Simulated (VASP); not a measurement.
# Si (P6_3/mmc) in VASP: a series of runs, part 2 of 3

VASP 6.6.1. The steps go on from the part before.

### 3 Single point, PBE

This run uses another cell than the first one, of 14.92 Å³/atom, 1.040 times its volume.

Input file INCAR:

```
SYSTEM = Si
PREC = Accurate ; ENCUT = 520
EDIFF = 1E-6 ; ISMEAR = 0
SIGMA = 0.05 ; LREAL = .FALSE.
LASPH = .TRUE. ; NELM = 60
ALGO = Normal ; ISIF = 2
LWAVE = .FALSE. ; LCHARG = .FALSE.
GGA = PE ; NBANDS = 11
```

Input file KPOINTS:

```
regular mesh
0
G
  20 20 10
  0 0 0
```

Input file POSCAR:

```
Si
1.0
    2.7179278342      0.0000000000      0.0000000000
   -1.3589639171      2.3537945500      0.0000000000
    0.0000000000      0.0000000000      4.6658130663
Si
2
Direct
    0.3333333333      0.6666666667      0.2500000000
    0.6666666667      0.3333333333      0.7500000000
```

Potentials or basis: VASP PAW PBE potentials, release 64 (Si).

Run with:

```bash
> cat potpaw_PBE.64/Si/POTCAR > POTCAR
> mpirun -np 1 vasp_std > vasp.out
```

OUTCAR:

```text
SYSTEM = Si
   PREC = Accurate
   ENCUT = 520
   EDIFF = 1E-6
   ISMEAR = 0
   LREAL = .FALSE.
   LASPH = .TRUE.
   NELM = 60
   ISIF = 2
   GGA = PE

 ion  position               nearest neighbor table
   1  0.333  0.667  0.250-   2 2.81   2 2.81   2 2.81   2 2.81   2 2.81   2 2.81
   2  0.667  0.333  0.750-   1 2.81   1 2.81   1 2.81   1 2.81   1 2.81   1 2.81

  LATTYP: Found a hexagonal cell.
 ALAT       =     2.7179278342
 C/A-ratio  =     1.7166802619

  Lattice vectors:

 A1 = (   2.7179278342,   0.0000000000,   0.0000000000)
 A2 = (  -1.3589639171,   2.3537945500,   0.0000000000)
 A3 = (   0.0000000000,   0.0000000000,   4.6658130663)

Analysis of symmetry for initial positions (statically):
=====================================================================
 Subroutine PRICEL returns:
 Original cell was already a primitive cell.

 Routine SETGRP: Setting up the symmetry group for a
 hexagonal supercell.

 Subroutine GETGRP returns: Found 24 space group operations
 (whereof 12 operations were pure point group operations)
 out of a pool of 24 trial point group operations.

The static configuration has the point symmetry D_3d.
 The point group associated with its full space group is D_6h.

Analysis of symmetry for dynamics (positions and initial velocities):
=====================================================================
 Subroutine PRICEL returns:
 Original cell was already a primitive cell.

 Routine SETGRP: Setting up the symmetry group for a
 hexagonal supercell.

 Subroutine GETGRP returns: Found 24 space group operations
 (whereof 12 operations were pure point group operations)
 out of a pool of 24 trial point group operations.

The dynamic configuration has the point symmetry D_3d.
 The point group associated with its full space group is D_6h.

 Subroutine INISYM returns: Found 24 space group operations
 (whereof 12 operations are pure point group operations),
 and found     1 'primitive' translations

----------------------------------------------------------------------------------------

                                     Primitive cell

  volume of cell :      29.8493

  direct lattice vectors                    reciprocal lattice vectors
     2.717927834  0.000000000  0.000000000     0.367927355  0.212422958  0.000000000
    -1.358963917  2.353794550  0.000000000     0.000000000  0.424845915  0.000000000
     0.000000000  0.000000000  4.665813066     0.000000000  0.000000000  0.214324917

  length of vectors
     2.717927834  2.717927834  4.665813066     0.424845915  0.424845915  0.214324917

  position of ions in fractional coordinates (direct lattice)
     0.333333333  0.666666667  0.250000000
     0.666666667  0.333333333  0.750000000

  ion indices of the primitive-cell ions
   primitive index   ion index
                 1           1
                 2           2

----------------------------------------------------------------------------------------

 KPOINTS: regular mesh

Automatic generation of k-mesh.
 Grid dimensions read from file:
[... 26 lines left out ...]
  0.200000  0.000000  0.000000      6.000000
  0.250000  0.000000  0.000000      6.000000
[... 16 lines left out ...]
  0.200000  0.100000  0.000000     12.000000
  0.250000  0.100000  0.000000     12.000000
 [... further k-points ...]
   k-points           NKPTS =    264   k-points in BZ     NKDIM =    264   number of bands    NBANDS=     11
   number of dos      NEDOS =    301   number of ions     NIONS =      2
   total plane-waves  NPLWV =  14400
   dimension x,y,z NGX =    20 NGY =   20 NGZ =   36
   dimension x,y,z NGXF=    40 NGYF=   40 NGZF=   72
   ions per type =               2
   NGX,Y,Z   is equivalent  to a cutoff of  12.23, 12.23, 12.83 a.u.
   NGXF,Y,Z  is equivalent  to a cutoff of  24.47, 24.47, 25.65 a.u.
 SYSTEM =  Si
   PREC   = accura    normal or accurate (medium, high low for compatibility)
   ISTART =      0    job   : 0-new  1-cont  2-samecut
   ICHARG =      2    charge: 1-file 2-atom 10-const
   ISPIN  =      1    spin polarized calculation?
   LNONCOLLINEAR =      F non collinear calculations
   LSORBIT =      F    spin-orbit coupling
   LASPH  =      T    aspherical Exc in radial PAW
   ENCUT  =  520.0 eV  38.22 Ry    6.18 a.u.   5.05  5.05  8.68*2*pi/ulx,y,z
   NELM   =     60;   NELMIN=  2; NELMDL= -5     # of ELM steps
   EDIFF  = 0.1E-05   stopping-criterion for ELM
   LREAL  =      F    real-space projection
   EDIFFG = 0.1E-04   stopping-criterion for IOM
   NSW    =      0    number of steps for IOM
   IBRION =     -1    ionic relax: 0-MD 1-quasi-New 2-CG
   NFREE  =      0    steps in history (QN), initial steepest desc. (CG)
   ISIF   =      2    stress and relaxation
   ISYM   =      2    0-nonsym 1-usesym 2-fastsym
   POTIM  = 0.5000    time-step for ionic-motion
   TEBEG  =    0.0;   TEEND  =   0.0 temperature during run
   PSTRESS=    0.0 pullay stress
   NELECT =       8.0000    total number of electrons
   NUPDOWN=      -1.0000    fix difference up-down
   EMIN   =  10.00;   EMAX   =-10.00  energy-range for DOS
   EFERMI =   0.00;   METHOD = LEGACY
   ISMEAR =     0;   SIGMA  =   0.05  broadening in eV -4-tet -1-fermi 0-gaus
   EFERMI_NEDOS =   21; number of points for ismear=-14 and -15
   IALGO  =     38    algorithm
   IMIX   =      4    mixing-type and parameters
     AMIX     =   0.40;   BMIX     =  1.00
     AMIX_MAG =   1.60;   BMIX_MAG =  1.00
  volume/ion in A,a.u.               =      14.92       100.72
  Fermi-wavevector in a.u.,A,eV,Ry     =   1.055505  1.994615 15.158121  1.114090
  Thomas-Fermi vector in A             =   2.190706
   LORBIT       =      0    0 simple, 1 ext, 2 COOP (PROOUT), +10 PAW based schemes
   GGA     = PE    functional components
   LHFCALC =     F    Hartree Fock is set to
   AEXX    =    0.0000 exact exchange contribution
   IVDW    =     0    specifies the selected vdW correction
   LEPSILON=     F    determine dielectric tensor
   LRPA    =     F    only Hartree local field effects (RPA)
 non-spin polarized calculation
 Gauss-broadening in eV      SIGMA  =   0.05
  energy-cutoff  :      520.00
  volume of cell :       29.85
 maximum number of plane-waves:       829
   NGX = 11   NGY = 11   NGZ = 17

 number of electron       7.9999999 magnetization

 Free energy of the ion-electron system (eV)
  ---------------------------------------------------
  ext. energy  EPLUGINS =         0.00000000
  ---------------------------------------------------
  free energy    TOTEN  =        -9.82249598 eV

  energy without entropy =       -9.82161961  energy(sigma->0) =       -9.82205780

 E-fermi :   9.7446     XC(G=0): -11.0684

 val. band max:        9.7017264970   @ k =   0.4000   0.0500   0.2000
 cond. band min:       9.7539585548   @ k =   0.2500   0.1000   0.5000
 fundamental gap:      0.0522320578
 Fermi energy:         9.7445913987

 k-point     1 :       0.0000    0.0000    0.0000
  band No.  band energies     occupation
      1      -4.4109      2.00000
      2       1.5516      2.00000
      3       2.8210      2.00000
      4      18.4757      0.00000
      5      18.4757      0.00000
      6      19.4329      0.00000
      7      19.8176      0.00000
      8      19.8176      0.00000
      9      20.3105      0.00000
     10      22.7933      0.00000
     11      23.2445      0.00000
[... 309 lines left out ...]
 k-point    24 :       0.2500    0.1000    0.0000
  band No.  band energies     occupation
      1      -1.8702      2.00000
      2       4.0525      2.00000
      3       5.2289      2.00000
      4       8.2608      2.00000
      5      11.9061      0.00000
      6      13.7465      0.00000
      7      15.0060      0.00000
      8      16.9826      0.00000
      9      19.3114      0.00000
     10      19.3356      0.00000
     11      22.5232      0.00000

 [... further k-points ...]

------------------------ aborting loop because EDIFF is reached ----------------------------------------

  FORCE on cell =-STRESS in cart. coord.  units (eV):
  Direction    XX          YY          ZZ          XY          YZ          ZX
  --------------------------------------------------------------------------------------
  -------------------------------------------------------------------------------------
  Total       -0.5511728     -0.5511728     -0.5382676      0.0000000      0.0000000     -0.0000000
  in kB      -29.5845221    -29.5845221    -28.8918266      0.0000000      0.0000000     -0.0000000
  external PRESSURE =     -29.3536236 kB  Pullay stress =       0.0000000 kB

 VOLUME and BASIS-vectors are now :
 -----------------------------------------------------------------------------
  energy-cutoff  :      520.00
  volume of cell :       29.85
      direct lattice vectors                 reciprocal lattice vectors
     2.717927834  0.000000000  0.000000000     0.367927355  0.212422958  0.000000000
    -1.358963917  2.353794550  0.000000000     0.000000000  0.424845915  0.000000000
     0.000000000  0.000000000  4.665813066     0.000000000  0.000000000  0.214324917

 POSITION                                       TOTAL-FORCE (eV/Angst)
 -----------------------------------------------------------------------------------
     -0.00000      1.56920      1.16645         0.000000     -0.000000      0.000000
      1.35896      0.78460      3.49936        -0.000000      0.000000      0.000000
 -----------------------------------------------------------------------------------
    total drift:                               -0.000000      0.000000      0.000000

  FREE ENERGIE OF THE ION-ELECTRON SYSTEM (eV)
  ---------------------------------------------------
  free  energy   TOTEN  =        -9.8224959837 eV

  energy  without entropy=       -9.8216196064  energy(sigma->0) =       -9.82205780
```

It took 33 s on 1 thread of AMD EPYC 9R45 (Zen 5), shared host; peak memory 0.15 GiB.

Results:

```
Free energy            : -9.8225 eV
Pressure               : -2.9 GPa
Band gap on the k mesh : none (metal or under the smearing width)
```

Levels at points of the mesh, in eV from the Fermi level:
| k point | band 2 | band 3 | band 4 | band 5 | band 6 | band 7 |
| --- | --- | --- | --- | --- | --- | --- |
| (0.00, 0.00, 0.00) | -8.19 | -6.92 | 8.73 | 8.73 | 9.69 | 10.07 |
| (0.50, 0.00, 0.00) | -7.36 | -2.01 | -1.74 | -1.45 | 0.14 | 3.72 |
| (0.00, 0.00, 0.50) | -12.50 | 0.37 | 0.37 | 9.93 | 9.93 | 9.93 |
| (0.50, 0.00, 0.50) | -6.38 | -5.79 | -5.79 | 5.14 | 5.14 | 5.29 |

### 4 Relaxation of shape and atoms at fixed volume, PBE

This run uses another cell than the first one, of 11.48 Å³/atom, 0.800 times its volume.

Input file INCAR:

```
PREC = Accurate
ENCUT = 600
EDIFF = 1E-6
ISMEAR = 0
SIGMA = 0.05
LREAL = False
LASPH = True
NELM = 100
ALGO = Normal
ISIF = 4
LWAVE = False
LCHARG = False
GGA = PE
IBRION = 2
NSW = 60
EDIFFG = -0.01
```

Input file KPOINTS:

```
regular mesh
0
Gamma
  20 20 10
```

Input file POSCAR:

```
Si
1.0
    2.5014320207      0.0000000000      0.0000000000
   -1.2507160103      2.1663036758      0.0000000000
    0.0000000000      0.0000000000      4.2372336770
Si
2
Direct
    0.3333333333      0.6666666667      0.2500000000
    0.6666666667      0.3333333333      0.7500000000
```

Run with:

```bash
> cat potpaw_PBE.64/Si/POTCAR > POTCAR
> mpirun -np 1 vasp_std > vasp.out
```

It took 1.7 min on 1 thread of AMD EPYC 7R13 (Zen 3), shared host; peak memory 0.14 GiB.

The run converged. Its results:

```
Free energy               : -9.3708 eV
Energy gained by relaxing : 0.0 meV/atom
Ionic steps               : 3
Pressure after relaxing   : 32.2 GPa
Band gap on the k mesh    : none (metal or under the smearing width)
```

Final structure:
```xyz
2
Lattice="2.5018 0.0000 0.0000 -1.2509 2.1666 0.0000 0.0000 0.0000 4.2359" Properties=species:S:1:pos:R:3 pbc="T T T"
Si    0.0000    1.4444    1.0590
Si    1.2509    0.7222    3.1769
```

Levels at points of the mesh, in eV from the Fermi level:
| k point | band 1 | band 2 | band 3 | band 4 | band 5 | band 6 | band 7 | band 8 |
| --- | --- | --- | --- | --- | --- | --- | --- | --- |
| (0.00, 0.00, 0.00) | -16.72 | -8.88 | -8.70 | 10.82 | 10.82 | 11.49 | 11.49 | 11.70 |
| (0.50, 0.00, 0.00) | -9.28 | -9.03 | -2.06 | -1.89 | -0.97 | -0.72 | 4.56 | 6.81 |
| (0.00, 0.00, 0.50) | -14.71 | -14.71 | 0.68 | 0.68 | 12.37 | 12.37 | 12.37 | 12.37 |
| (0.50, 0.00, 0.50) | -7.65 | -7.65 | -6.70 | -6.70 | 6.28 | 6.28 | 6.77 | 6.77 |

Caveat: the pressure on the cell as given is tens of GPa.

(Part 2 of 3 ends here.)
